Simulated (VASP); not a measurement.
# MgO (Periclase): excitons from the Bethe-Salpeter equation

Aim: the optical spectrum of MgO (Periclase) with the electron-hole interaction. The cell is of the rock-salt type, one of the forms listed for this formula. The start is a cell from a database of measured crystal structures.

Main program and level: VASP 6.6.1; PBE; plane waves and PAW (Mg_GW, O_GW), in the first sound run; inputs show where later runs differ.

**Measured values to reproduce.**

“Electronic structure of alkaline earth and post-transition metal oxides” (2009, arxiv:0908.1581) quotes from earlier work for MgO, rocksalt (bulk crystal): band gap (literature experimental gap) 7.83 eV [Literature value based on experiment; other listed experimental values range from 7.7 to …].

The database entry behind the starting cell differs from later determinations by our own check (about 0.1 % long), so it need not match the best structure at ambient conditions.

## 1. Starting point

The structure is cubic, space group Fm-3m (No. 225). Conventional cell: a = 4.217 Å, b = 4.217 Å, c = 4.217 Å, α = 90.00°, β = 90.00°, γ = 90.00°. Mg has 6 O at 2.11 Å nearest. Nearest to O lie 6 Mg at 2.11 Å. Farther neighbours and most contacts between anions are not listed.

Structure file:

```xyz
2
Lattice="0.0000 2.1085 2.1085 2.1085 0.0000 2.1085 2.1085 2.1085 0.0000" Properties=species:S:1:pos:R:3 pbc="T T T"
Mg    0.0000    0.0000    0.0000
O     2.1085    2.1085    2.1085
```

## 2. Ground state

The orbitals come from a self-consistent PBE run with a tight EDIFF and a narrow smearing. KPOINTS_OPT adds the bands along a path, which shows whether the mesh holds the band edges.

INCAR reads:

```
SYSTEM = MgO
PREC = Accurate
ENCUT = 440
EDIFF = 1E-08
NELM = 100
ISMEAR = 0
SIGMA = 0.01
LREAL = .FALSE.
ALGO = Normal
GGA = PE
NBANDS = 10
LORBIT = 11
LWAVE = .TRUE.
LCHARG = .FALSE.
KPAR = 8
```

POSCAR reads:

```
MgO
1.0
    0.0000000000      2.1085000000      2.1085000000
    2.1085000000      0.0000000000      2.1085000000
    2.1085000000      2.1085000000      0.0000000000
Mg O
1 1
Direct
    0.0000000000      0.0000000000      0.0000000000
    0.5000000000      0.5000000000      0.5000000000
```

KPOINTS reads:

```
Automatic mesh
0
Gamma
10 10 10
0 0 0
```

KPOINTS_OPT reads:

```
Line mode
12
Line-mode
Reciprocal
  0.00000000   0.00000000   0.00000000 GAMMA
  0.50000000   0.00000000   0.50000000 X

  0.50000000   0.00000000   0.50000000 X
  0.50000000   0.25000000   0.75000000 W

  0.50000000   0.25000000   0.75000000 W
  0.37500000   0.37500000   0.75000000 K

  0.37500000   0.37500000   0.75000000 K
  0.00000000   0.00000000   0.00000000 GAMMA

  0.00000000   0.00000000   0.00000000 GAMMA
  0.50000000   0.50000000   0.50000000 L

  0.50000000   0.50000000   0.50000000 L
  0.62500000   0.25000000   0.62500000 U

  0.62500000   0.25000000   0.62500000 U
  0.50000000   0.25000000   0.75000000 W

  0.50000000   0.25000000   0.75000000 W
  0.50000000   0.50000000   0.50000000 L

  0.50000000   0.50000000   0.50000000 L
  0.37500000   0.37500000   0.75000000 K

  0.62500000   0.25000000   0.62500000 U
  0.50000000   0.00000000   0.50000000 X
```

The projector-augmented-wave data sets are Mg_GW and O_GW (PBE family, release 64).

The run is started by

```sh
$ mpirun -np 8 vasp_std
```

The program printed:

```text
[banner, memory and clock lines left out]
running    8 mpi-ranks, on    1 nodes
 distrk:  each k-point on    1 cores,    8 groups
 distr:  one band on    1 cores,    1 groups

 POSCAR found type information on POSCAR MgO
 POSCAR found :  2 types and       2 ions
|                                                                             |
|           W    W    AA    RRRRR   N    N  II  N    N   GGGG   !!!           |
|           W    W   A  A   R    R  NN   N  II  NN   N  G    G  !!!           |
|           W    W  A    A  R    R  N N  N  II  N N  N  G       !!!           |
|           W WW W  AAAAAA  RRRRR   N  N N  II  N  N N  G  GGG   !            |
|           WW  WW  A    A  R   R   N   NN  II  N   NN  G    G                |
|           W    W  A    A  R    R  N    N  II  N    N   GGGG   !!!           |
|                                                                             |
|     For optimal performance we recommend to set                             |
|       NCORE = 2 up to number-of-cores-per-socket                            |
|     NCORE specifies how many cores store one orbital (NPAR=cpu/NCORE).      |
|     This setting can greatly improve the performance of VASP for DFT.       |
|     The default, NCORE=1 might be grossly inefficient on modern             |
|     multi-core architectures or massively parallel machines. Do your        |
|     Unfortunately you need to use the default for GW and RPA                |
|     calculations (for HF NCORE is supported but not extensively tested      |
|     yet).                                                                   |
|                                                                             |

 LDA part: xc-table for (Slater+PW92), standard interpolation
 POSCAR, INCAR and KPOINTS ok, starting setup
 FFT: planning ... GRIDC
 FFT: planning ... GRID_SOFT
 FFT: planning ... GRID
 WAVECAR not read
 entering main loop
       N       E                     dE             d eps       ncg     rms          rms(c)
DAV:   1     0.308556908518E+02    0.30856E+02   -0.50123E+03  1060   0.691E+02
DAV:   2    -0.122042952327E+02   -0.43060E+02   -0.40795E+02  1062   0.214E+02
DAV:   3    -0.134676446553E+02   -0.12633E+01   -0.12619E+01  1216   0.323E+01
DAV:   4    -0.134749314312E+02   -0.72868E-02   -0.72857E-02  1152   0.268E+00
DAV:   5    -0.134750168468E+02   -0.85416E-04   -0.85415E-04  1194   0.245E-01    0.712E+00
DAV:   6    -0.119438694388E+02    0.15311E+01   -0.89943E+00  1300   0.280E+01    0.234E+00
DAV:   7    -0.119259389760E+02    0.17930E-01   -0.48995E-02  1070   0.323E+00    0.136E+00
DAV:   8    -0.119187125445E+02    0.72264E-02   -0.28566E-02  1030   0.296E+00    0.172E-01
DAV:   9    -0.119186611120E+02    0.51432E-04   -0.25359E-03  1322   0.608E-01    0.837E-02
DAV:  10    -0.119186786902E+02   -0.17578E-04   -0.53714E-04  1054   0.269E-01    0.609E-03
DAV:  11    -0.119186790180E+02   -0.32781E-06   -0.57978E-06  1102   0.266E-02    0.353E-03
DAV:  12    -0.119186788980E+02    0.11998E-06   -0.39720E-07  1096   0.587E-03    0.156E-03
DAV:  13    -0.119186788429E+02    0.55130E-07   -0.19184E-07  1244   0.497E-03    0.886E-05
DAV:  14    -0.119186788301E+02    0.12763E-07   -0.96397E-10   622   0.412E-04    0.195E-05
DAV:  15    -0.119186788274E+02    0.26857E-08   -0.16783E-10   590   0.205E-04
   1 F= -.11918679E+02 E0= -.11918679E+02  d E =-.412606E-59
 Start KPOINTS_OPT (optional k-point list driver)
k-point batch [1-47\120]
       N       E                     dE             ncg
DAV:   1     0.876268051355E+03   -0.13309E+05     1052
DAV:   2    -0.808238359333E+03   -0.16845E+04     1098
DAV:   3    -0.860960926238E+03   -0.52723E+02     1238
DAV:   4    -0.861306787291E+03   -0.34586E+00     1122
DAV:   5    -0.861310104853E+03   -0.33176E-02     1222
DAV:   6    -0.861310144599E+03   -0.39746E-04     1220
DAV:   7    -0.861310144942E+03   -0.34290E-06     1266
DAV:   8    -0.861310144942E+03   -0.29615E-09     1030
[...]
k-point batch [95-120\120]
       N       E                     dE             ncg
DAV:   1     0.829874913756E+04   -0.79468E+04      576
DAV:   2     0.735115916277E+04   -0.94759E+03      598
DAV:   3     0.732386359906E+04   -0.27296E+02      670
DAV:   4     0.732368624291E+04   -0.17736E+00      634
DAV:   5     0.732368450922E+04   -0.17337E-02      676
DAV:   6     0.732368449102E+04   -0.18198E-04      672
DAV:   7     0.732368449080E+04   -0.22128E-06      712
DAV:   8     0.732368449080E+04    0.15152E-08      602
 writing wavefunctions
```

Run time: 3 s. Hardware: 8 MPI ranks of Intel Xeon 6975P-C (Granite Rapids), shared host; peak memory 1 GiB; 18 s of CPU time.

The logs omit lines about the potential files and the build; timing stands in the text.

From OUTCAR (step 2):

```text
ion  position               nearest neighbor table
   1  0.000  0.000  0.000-   2 2.11   2 2.11   2 2.11   2 2.11   2 2.11   2 2.11
   2  0.500  0.500  0.500-   1 2.11   1 2.11   1 2.11   1 2.11   1 2.11   1 2.11

  LATTYP: Found a face centered cubic cell.
 ALAT       =     4.2170000000

 Subroutine GETGRP returns: Found 48 space group operations
 (whereof 48 operations were pure point group operations)

The static configuration has the point symmetry O_h .

 Found     47 irreducible k-points:

   k-points           NKPTS =     47   k-points in BZ     NKDIM =     47   number of bands    NBANDS=     10

   dimension x,y,z NGX =    20 NGY =   20 NGZ =   20
   dimension x,y,z NGXF=    40 NGYF=   40 NGZF=   40

   ENCUT  =  440.0 eV  32.34 Ry    5.69 a.u.   5.10  5.10  5.10*2*pi/ulx,y,z

   NELECT =       8.0000    total number of electrons

 k-points in reciprocal lattice and weights: Automatic mesh
   0.00000000  0.00000000  0.00000000       0.001
   0.10000000  0.00000000  0.00000000       0.008
   0.20000000  0.00000000  0.00000000       0.008
   0.30000000  0.00000000  0.00000000       0.008
   0.40000000  0.00000000  0.00000000       0.008
   0.50000000  0.00000000  0.00000000       0.004
   0.10000000  0.10000000  0.00000000       0.006
   0.20000000  0.10000000  0.00000000       0.024
   0.30000000  0.10000000  0.00000000       0.024
[...]
-0.30000000  0.40000000  0.20000000       0.024
  -0.30000000  0.50000000  0.20000000       0.012

 average (electrostatic) potential at core
       1 -35.0746       2 -69.6292

 E-fermi :   3.2699

 k-point     1 :       0.0000    0.0000    0.0000
  band No.  band energies     occupation
      1     -14.0913      2.00000
      2       3.1578      2.00000
      3       3.1578      2.00000
      4       3.1578      2.00000
      5       7.8492      0.00000
      6      18.9458      0.00000
      7      18.9458      0.00000
      8      18.9458      0.00000
      9      22.8513      0.00000
    ...

 k-point     2 :       0.1000    0.0000    0.0000
  band No.  band energies     occupation
      1     -13.9844      2.00000
      2       2.5108      2.00000
      3       3.0942      2.00000
      4       3.0942      2.00000
      5       8.4800      0.00000
      6      17.6947      0.00000
      7      19.1831      0.00000
      8      19.1831      0.00000
      9      23.8474      0.00000
    ...

 k-point     3 :       0.2000    0.0000    0.0000
  band No.  band energies     occupation
      1     -13.6965      2.00000
      2       1.1917      2.00000
      3       2.9237      2.00000
      4       2.9237      2.00000
      5       9.6762      0.00000
      6      16.1788      0.00000
      7      19.6519      0.00000
      8      19.6519      0.00000
      9      23.1469      0.00000
    ...

  Total       -0.0345235     -0.0345235     -0.0345235     -0.0000000      0.0000000      0.0000000
  in kB       -2.9503602     -2.9503602     -2.9503602     -0.0000000      0.0000000      0.0000000
  external PRESSURE =      -2.9503602 kB  Pullay stress =       0.0000000 kB

  energy-cutoff  :      440.00
  volume of cell :       18.75
      direct lattice vectors                 reciprocal lattice vectors
     0.000000000  2.108500000  2.108500000    -0.237135404  0.237135404  0.237135404
     2.108500000  0.000000000  2.108500000     0.237135404 -0.237135404  0.237135404
     2.108500000  2.108500000  0.000000000     0.237135404  0.237135404 -0.237135404

 POSITION                                       TOTAL-FORCE (eV/Angst)
 -----------------------------------------------------------------------------------
      0.00000      0.00000      0.00000        -0.000000      0.000000      0.000000
      2.10850      2.10850      2.10850         0.000000     -0.000000     -0.000000
 -----------------------------------------------------------------------------------
    total drift:                                0.000000      0.000000      0.000000

  FREE ENERGIE OF THE ION-ELECTRON SYSTEM (eV)
  ---------------------------------------------------
  free  energy   TOTEN  =       -11.9186788274 eV

  energy  without entropy=      -11.9186788274  energy(sigma->0) =      -11.91867883

 total charge
# of ion       s       p       d       tot
------------------------------------------
    1        0.145   0.178   0.079   0.402
    2        1.521   3.516   0.000   5.038
--------------------------------------------------
tot          1.667   3.695   0.079   5.440

[... 3 further parts left out ...]
```

This step gave:

| Property | Result |
| --- | --- |
| free energy (TOTEN) | -11.92 eV |
| Fermi energy | 3.270 eV |
| pressure | -0.2950 GPa |
| least gap on mesh and path | 4.691 eV |
| least direct gap on mesh and path | 4.691 eV |

The highest empty bands on the path are converged less tightly, to about 0.1 eV. The electronic bands at the labelled points (eV, zero at the valence-band top; v1 is the highest filled band, c1 the lowest empty one):

```
          point     v3     v2     v1     c1     c2
              Γ   0.00   0.00   0.00   4.69  15.79
0.55 of the way  -2.87  -0.82  -0.82   8.40  10.81
              X  -4.07  -1.34  -1.34   9.12   9.93
0.55 of the way  -3.71  -1.98  -1.59  10.14  10.96
              W  -2.94  -2.94  -1.76  11.63  11.63
0.45 of the way  -3.31  -2.69  -1.49  10.74  11.89
              K  -3.48  -2.70  -1.14  10.08  11.73
0.45 of the way  -3.14  -1.39  -0.46   8.51  11.86
              Γ   0.00   0.00   0.00   4.69  15.79
0.55 of the way  -2.95  -0.38  -0.38   7.26  12.42
              L  -4.60  -0.65  -0.65   7.88  12.56
0.45 of the way  -4.21  -1.57  -0.81   9.06  12.31
              U  -3.48  -2.70  -1.14  10.08  11.73
0.45 of the way  -3.36  -2.69  -1.40  10.56  11.84
              W  -2.94  -2.94  -1.76  11.63  11.63
0.45 of the way  -3.88  -2.08  -1.05   9.90  12.10
              L  -4.60  -0.65  -0.65   7.88  12.56
0.45 of the way  -4.21  -1.57  -0.81   9.06  12.31
              K  -3.48  -2.70  -1.14  10.08  11.73
      jump to U  -3.48  -2.70  -1.14  10.08  11.73
0.45 of the way  -3.89  -1.87  -1.28   9.56  10.55
              X  -4.07  -1.34  -1.34   9.12   9.93
```

Of the projections kept (Mg, O), the largest for each band there; the rest of the weight can lie on other orbitals:

```
point      v3      v2      v1       c1       c2
    Γ  O 0.98  O 0.98  O 0.98   O 0.54  Mg 1.00
    X  O 0.84  O 0.93  O 0.93  Mg 1.00  Mg 0.89
    W  O 0.87  O 0.87  O 0.89   O 0.68   O 0.68
    K  O 0.86  O 0.86  O 0.94  Mg 0.68  Mg 0.67
    Γ  O 0.98  O 0.98  O 0.98   O 0.54  Mg 1.00
    L  O 0.79  O 0.96  O 0.96  Mg 0.60   O 0.72
```

The electronic bands as a text plot (rows in eV, shown from -4.6 to 9.7 only):

```
    9.4 |      ++ ++        +                        +     +   ++
    8.8 |     +  +                          +         +   +
    8.2 |    +               +             +           + +
    7.6 |                     +        ++++             +
    7.0 |   +                         +
    6.4 |                      +     +
    5.9 |  +                        +
    5.3 | +                     +  +
    4.7 |+                       ++
    4.1 |
    3.5 |
    2.9 |
    2.3 |
    1.7 |
    1.1 |
    0.5 |
   -0.1 |***                  *********
   -0.7 | * ***           ***** *  *   *******       ********
   -1.3 |  *   *****   ***   * *    *      ** ***  ** *   *  ****
   -1.9 |   *      ****     *        *       *   **  *     *   *
   -2.5 |            * *****  *               **** **       ***
   -3.1 |    **      ***     *        *         ****
   -3.7 |      **  **   *****          *     ***    *       ****
   -4.3 |        **                     *****        *******    *
         Γ       X    W  K        Γ      L     U  W     L   K|U X
```

The cell has a gap of 4.69 eV on mesh and path.

## 3. Empty bands

The next step needs empty bands that the ground-state run didn't converge, so the Hamiltonian is diagonalised exactly for NBANDS bands, in a single step. LOPTICS writes the k-derivatives of the orbitals (WAVEDER), which give the long-wavelength limit of the screening.

INCAR reads:

```
SYSTEM = MgO
PREC = Accurate
ENCUT = 440
ISMEAR = 0
SIGMA = 0.01
LREAL = .FALSE.
GGA = PE
NBANDS = 48
ALGO = Exact
NELM = 1
LWAVE = .TRUE.
LCHARG = .FALSE.
LOPTICS = .TRUE.
NEDOS = 1000
CSHIFT = 0.1
```

POSCAR is that of step 2.

KPOINTS is that of step 2.

The run is started by

```sh
$ mpirun -np 8 vasp_std
```

The program printed:

```text
[banner, memory and clock lines left out]
running    8 mpi-ranks, on    1 nodes
 distrk:  each k-point on    8 cores,    1 groups
 distr:  one band on    1 cores,    8 groups

 POSCAR found type information on POSCAR MgO
 POSCAR found :  2 types and       2 ions
 [... a notice as in an earlier step ...]

 LDA part: xc-table for (Slater+PW92), standard interpolation
 found WAVECAR, reading the header
  number of bands has changed, file:    10 present:    48
  trying to continue reading WAVECAR, but it might fail
 POSCAR, INCAR and KPOINTS ok, starting setup
 FFT: planning ... GRIDC
 FFT: planning ... GRID_SOFT
 FFT: planning ... GRID
 reading WAVECAR
 random initialization beyond band           10
 the WAVECAR file was read successfully
 initial charge from wavefunction
 entering main loop
       N       E                     dE             d eps       ncg     rms          rms(c)
DIA:   1    -0.119186788265E+02   -0.11919E+02    0.00000E+00     0   0.000E+00
   1 F= -.11918679E+02 E0= -.11918679E+02  d E =-.364653E-92
 writing wavefunctions
 optical routines
 imaginary and real dielectric function
 recalculating local potential from charge density
 direction            1
 direction            2
 direction            3
```

Elapsed: 4 s, on 8 MPI ranks; peak memory 1 GiB.

Parts of OUTCAR (step 3):

```text
The static configuration has the point symmetry O_h .

 Found     47 irreducible k-points:

   k-points           NKPTS =     47   k-points in BZ     NKDIM =     47   number of bands    NBANDS=     48

   NELECT =       8.0000    total number of electrons

 E-fermi :   3.2999

 k-point     2 :       0.1000    0.0000    0.0000
  band No.  band energies     occupation
      1     -13.9844      2.00000
      2       2.5109      2.00000
      3       3.0942      2.00000
      4       3.0942      2.00000
      5       8.4800      0.00000
      6      17.6947      0.00000
      7      19.1831      0.00000
      8      19.1831      0.00000
      9      23.8474      0.00000
    ...

 k-point     5 :       0.4000    0.0000    0.0000
  band No.  band energies     occupation
      1     -12.9590      2.00000
      2      -1.0866      2.00000
      3       2.5697      2.00000
      4       2.5697      2.00000
      5      10.9817      0.00000
      6      15.5602      0.00000
      7      19.5059      0.00000
      8      19.5059      0.00000
      9      24.1567      0.00000
    ...

  Total       -0.0346143     -0.0346143     -0.0346143     -0.0000000      0.0000000      0.0000000
  in kB       -2.9581142     -2.9581142     -2.9581142     -0.0000000      0.0000000      0.0000000
  external PRESSURE =      -2.9581142 kB  Pullay stress =       0.0000000 kB

 POSITION                                       TOTAL-FORCE (eV/Angst)
 -----------------------------------------------------------------------------------
      0.00000      0.00000      0.00000        -0.000000      0.000000     -0.000000
      2.10850      2.10850      2.10850         0.000000     -0.000000      0.000000
 -----------------------------------------------------------------------------------
    total drift:                                0.000000      0.000000      0.000000

  FREE ENERGIE OF THE ION-ELECTRON SYSTEM (eV)
  ---------------------------------------------------
  free  energy   TOTEN  =       -11.9186788265 eV

  energy  without entropy=      -11.9186788265  energy(sigma->0) =      -11.91867883

 plasma frequency squared (from intraband transitions) (eV^2)
  --------------------------------------------------------------------------------------
       0.000      -0.000       0.000
      -0.000       0.000      -0.000
       0.000      -0.000       0.000

[... 11 parts as in an earlier step ...]

[... 1 further part left out ...]
```

The gap is read on the k-mesh alone, so it is an upper bound where the band edges lie off the mesh.

This step gave:

```
gap on the k-mesh              : 4.691 eV
least direct gap on the k-mesh : 4.691 eV
```

WAVECAR now holds 48 bands for 8 electrons. Its independent-particle dielectric tensor has xx, yy, zz = 3.2, 3.2, 3.2 on this mesh, which isn't tested for convergence in mesh or bands and lacks local fields.

[end of part 1 of 4]

[Lines on the potential files, build, host, timing and source positions are cut from VASP's logs without a mark.]

[Logs are printed without paths, hosts, clocks, repeated set-up lines and the standing remarks that a program may print on its own settings, such as how far it seeks lower states.]

[Hosts, paths, dates, database ids (printed as entryN), source tags and the programs' standing remarks are cut or masked in the printed files.]

[Pressures printed for these runs are not shown converged in the cutoff: they can be off by several GPa and have the wrong sign.]

[In band tables of VASP the shares of atoms and orbitals are scaled to a sum of 1 inside the atoms' spheres.]
